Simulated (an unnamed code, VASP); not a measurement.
## AlN: VASP beside the unnamed code

Aim: how closely do two programs agree when they are given the same cell, functional and k mesh? The cell is taken from a series of VASP runs on this material, whose earlier steps may have relaxed, scaled or displaced it; both programs get it as it stands.

Calculated with the unnamed code; plane waves, with VASP 6.6.1 beside it; relaxation of cell and atoms at HSE06.

### Step 1. Set-up

Symmetry: P6_3mc, No. 186, hexagonal system. Conventional cell: a = 3.104 Å, b = 3.104 Å, c = 4.968 Å, α = 90.00°, β = 90.00°, γ = 120.00°. Nearest to Al lie 4 N at 1.89 to 1.90 Å. N has 4 Al at 1.89 to 1.90 Å nearest. Farther neighbours and most contacts between anions are not listed.

### Step 2. VASP: relaxation of cell and atoms, HSE06

The relaxed volume is the usual yardstick between codes: its relative difference is about their pressure difference at one cell divided by the bulk modulus.

Lines of VASP's logs that name or quote its potential files are left out.

The run reads the wave functions of an earlier VASP run, which isn't shown here.

INCAR reads:

```
SYSTEM = AlN
PREC = Accurate
ENCUT = 520
EDIFF = 1E-06
NELM = 100
ISMEAR = 0
SIGMA = 0.03
LREAL = .FALSE.
ALGO = Normal
LHFCALC = .TRUE.
AEXX = 0.25
GGA = PE
HFSCREEN = 0.2
LASPH = .TRUE.
NBANDS = 14
PRECFOCK = Fast
LORBIT = 11
LWAVE = .FALSE.
LCHARG = .FALSE.
KPAR = 8
IBRION = 2
NSW = 50
ISIF = 3
EDIFFG = -0.006
```

POSCAR reads:

```
AlN
1.0
    3.1035875100      0.0000000000      0.0000000000
   -1.5517937551      2.6877856266      0.0000000000
    0.0000000000      0.0000000000      4.9683428411
Al N
2 2
Direct
    0.6666666667      0.3333333333      0.5015173853
    0.3333333333      0.6666666667      0.0015173853
    0.6666666667      0.3333333333      0.8834826147
    0.3333333333      0.6666666667      0.3834826147
```

KPOINTS reads:

```
Automatic mesh
0
Gamma
5 5 3
0 0 0
```

Potentials, in the order of the species: Al and N (PBE family, release 64).

Started as:

```
$ mpirun -np 8 vasp_std
```

Numbers of over 12 decimals in the logs are rounded to 6 here.

What it wrote:

```text
[banner, memory and clock lines left out]
running    8 mpi-ranks, on    1 nodes
 distrk:  each k-point on    1 cores,    8 groups
 distr:  one band on    1 cores,    1 groups

 POSCAR found type information on POSCAR AlN
 POSCAR found :  2 types and       4 ions
|                                                                             |
|           W    W    AA    RRRRR   N    N  II  N    N   GGGG   !!!           |
|           W    W   A  A   R    R  NN   N  II  NN   N  G    G  !!!           |
|           W    W  A    A  R    R  N N  N  II  N N  N  G       !!!           |
|           W WW W  AAAAAA  RRRRR   N  N N  II  N  N N  G  GGG   !            |
|           WW  WW  A    A  R   R   N   NN  II  N   NN  G    G                |
|           W    W  A    A  R    R  N    N  II  N    N   GGGG   !!!           |
|                                                                             |
|     For optimal performance we recommend to set                             |
|       NCORE = 2 up to number-of-cores-per-socket                            |
|     NCORE specifies how many cores store one orbital (NPAR=cpu/NCORE).      |
|     This setting can greatly improve the performance of VASP for DFT.       |
|     The default, NCORE=1 might be grossly inefficient on modern             |
|     multi-core architectures or massively parallel machines. Do your        |
|     Unfortunately you need to use the default for GW and RPA                |
|     calculations (for HF NCORE is supported but not extensively tested      |
|     yet).                                                                   |
|                                                                             |

 LDA part: xc-table for (Slater+PW92), standard interpolation
 found WAVECAR, reading the header
 POSCAR, INCAR and KPOINTS ok, starting setup
 FFT: planning ... GRIDC
 FFT: planning ... GRID_SOFT
 FFT: planning ... GRID
 reading WAVECAR
 the WAVECAR file was read successfully
 initial charge from wavefunction
 entering main loop
       N       E                     dE             d eps       ncg     rms          rms(c)
DAV:   1    -0.349591755602E+02   -0.34959E+02   -0.85391E-01   390   0.672E+00    0.124E+01
DAV:   2    -0.349593231359E+02   -0.14758E-03   -0.23535E-02   358   0.142E+00    0.804E+00
DAV:   3    -0.349562271512E+02    0.30960E-02   -0.72716E-03   358   0.623E-01    0.488E+00
DAV:   4    -0.349561428132E+02    0.84338E-04   -0.80133E-04   364   0.201E-01    0.294E+00
DAV:   5    -0.349559525056E+02    0.19031E-03   -0.67958E-05   358   0.776E-02    0.174E+00
DAV:   6    -0.349558957273E+02    0.56778E-04   -0.43758E-05   358   0.593E-02    0.101E+00
DAV:   7    -0.349558794452E+02    0.16282E-04   -0.56912E-06   364   0.231E-02    0.580E-01
DAV:   8    -0.349558738004E+02    0.56448E-05   -0.17076E-06   254   0.121E-02    0.339E-01
DAV:   9    -0.349558724893E+02    0.13112E-05   -0.98020E-07   248   0.881E-03    0.195E-01
DAV:  10    -0.349558722387E+02    0.25057E-06   -0.33351E-07   236   0.522E-03
   1 F= -.34955872E+02 E0= -.34955872E+02  d E =-.349559E+02
 curvature:   0.00 expect dE= 0.000E+00 dE for cont linesearch  0.000E+00
 trial: gam= 0.00000 g(F)=  0.119E-06 g(S)=  0.337E-05 ort = 0.000E+00 (trialstep = 0.100E+01)
 search vector abs. value=  0.349E-05
 reached required accuracy - stopping structural energy minimisation
```

OUTCAR, selected parts (step 2):

```text
ion  position               nearest neighbor table
   1  0.667  0.333  0.502-   4 1.89   4 1.89   4 1.89   3 1.90   2 3.06   2 3.06   2 3.06   2 3.06
                             2 3.06   2 3.06
   2  0.333  0.667  0.002-   3 1.89   3 1.89   3 1.89   4 1.90   1 3.06   1 3.06   1 3.06   1 3.06
                             1 3.06   1 3.06
   3  0.667  0.333  0.883-   2 1.89   2 1.89   2 1.89   1 1.90
   4  0.333  0.667  0.383-   1 1.89   1 1.89   1 1.89   2 1.90

  LATTYP: Found a hexagonal cell.
 ALAT       =     3.1035875100
 C/A-ratio  =     1.6008386505

 Subroutine GETGRP returns: Found 12 space group operations
 (whereof  6 operations were pure point group operations)

The static configuration has the point symmetry C_3v.
 The point group associated with its full space group is C_6v.

 Found     10 irreducible k-points:

   k-points           NKPTS =     10   k-points in BZ     NKDIM =     75   number of bands    NBANDS=     14

   dimension x,y,z NGX =    24 NGY =   24 NGZ =   40
   dimension x,y,z NGXF=    48 NGYF=   48 NGZF=   80

   ENCUT  =  520.0 eV  38.22 Ry    6.18 a.u.   5.77  5.77  9.24*2*pi/ulx,y,z

   NELECT =      16.0000    total number of electrons

 k-points in reciprocal lattice and weights: Automatic mesh
   0.00000000  0.00000000  0.00000000       0.013
   0.20000000  0.00000000  0.00000000       0.080
   0.40000000  0.00000000  0.00000000       0.080
   0.20000000  0.20000000  0.00000000       0.080
   0.40000000  0.20000000  0.00000000       0.080
   0.00000000  0.00000000  0.33333333       0.027
   0.20000000  0.00000000  0.33333333       0.160
   0.40000000  0.00000000  0.33333333       0.160
   0.20000000  0.20000000  0.33333333       0.160
   0.40000000  0.20000000  0.33333333       0.160

  exchange ACFDT corr.  =         0.00000000  see jH, gK, PRB 81, 115126

 average (electrostatic) potential at core
       1 -67.5949       2 -67.5949       3 -54.7870       4 -54.7870

 E-fermi :   5.4526

 k-point     1 :       0.0000    0.0000    0.0000
  band No.  band energies     occupation
    ...
      4       4.3393      2.00000
      5       4.3393      2.00000
      6       5.0668      2.00000
      7       5.0668      2.00000
      8       5.3132      2.00000
      9      10.9607      0.00000
     10      13.5220      0.00000
     11      17.8670      0.00000
     12      18.1479      0.00000
     13      18.1479      0.00000
    ...

 k-point     2 :       0.2000    0.0000    0.0000
  band No.  band energies     occupation
    ...
      4       2.3124      2.00000
      5       3.2802      2.00000
      6       3.7707      2.00000
      7       4.9271      2.00000
      8       5.0241      2.00000
      9      12.6321      0.00000
     10      14.7199      0.00000
     11      15.6469      0.00000
     12      16.7736      0.00000
     13      19.0169      0.00000
    ...

 k-point     3 :       0.4000    0.0000    0.0000
  band No.  band energies     occupation
    ...
      4       1.0331      2.00000
      5       1.1570      2.00000
      6       3.0884      2.00000
      7       3.8884      2.00000
      8       4.5923      2.00000
      9      12.7280      0.00000
     10      12.8732      0.00000
     11      15.0542      0.00000
     12      17.4204      0.00000
     13      18.0574      0.00000
    ...

  Total        0.0115929      0.0115929     -0.0033052     -0.0000000     -0.0000000      0.0000000
  in kB        0.4481575      0.4481575     -0.1277733     -0.0000000     -0.0000000      0.0000000
  external PRESSURE =       0.2561806 kB  Pullay stress =       0.0000000 kB

  energy-cutoff  :      520.00
  volume of cell :       41.44
      direct lattice vectors                 reciprocal lattice vectors
     3.103587510  0.000000000  0.000000000     0.322207767  0.186026741  0.000000000
    -1.551793755  2.687785627  0.000000000     0.000000000  0.372053482  0.000000000
     0.000000000  0.000000000  4.968342841     0.000000000  0.000000000  0.201274355

 POSITION                                       TOTAL-FORCE (eV/Angst)
 -----------------------------------------------------------------------------------
      1.55179      0.89593      2.49171         0.000000      0.000000      0.000784
     -0.00000      1.79186      0.00754        -0.000000      0.000000      0.000784
      1.55179      0.89593      4.38944        -0.000000      0.000000     -0.000784
     -0.00000      1.79186      1.90527         0.000000     -0.000000     -0.000784
 -----------------------------------------------------------------------------------
    total drift:                                0.000000      0.000000     -0.000517

  FREE ENERGIE OF THE ION-ELECTRON SYSTEM (eV)
  ---------------------------------------------------
  free  energy   TOTEN  =       -34.9558722387 eV

  energy  without entropy=      -34.9558722387  energy(sigma->0) =      -34.95587224

 reached required accuracy - stopping structural energy minimisation

 total charge
# of ion       s       p       d       tot
------------------------------------------
    1        0.421   0.460   0.000   0.881
    2        0.421   0.460   0.000   0.881
    3        1.223   2.659   0.000   3.882
    4        1.223   2.659   0.000   3.882
--------------------------------------------------
tot          3.288   6.239   0.000   9.527

[... 3 further parts left out ...]
```

CONTCAR:

```
AlN
   1.00000000000000
     3.1035875100000001    0.0000000000000000    0.0000000000000000
    -1.5517937551000001    2.6877856266000002    0.0000000000000000
     0.0000000000000000    0.0000000000000000    4.9683428411000001
  Al              N
     2     2
Direct
     0.6666666667000030    0.3333333332999970    0.5015173852999979
     0.3333333332999970    0.6666666667000030    0.0015173852999979
     0.6666666667000030    0.3333333332999970    0.8834826147000001
     0.3333333332999970    0.6666666667000030    0.3834826147000001
```

(Continued in part 2 of 2.)

[Lines on the potential files, build, host, timing and source positions are cut from VASP's logs without a mark.]

[Logs are printed without paths, hosts, clocks, repeated set-up lines and the standing remarks that a program may print on its own settings, such as how far it seeks lower states.]

[Hosts, paths, dates, database ids (printed as entryN), source tags and the programs' standing remarks are cut or masked in the printed files.]
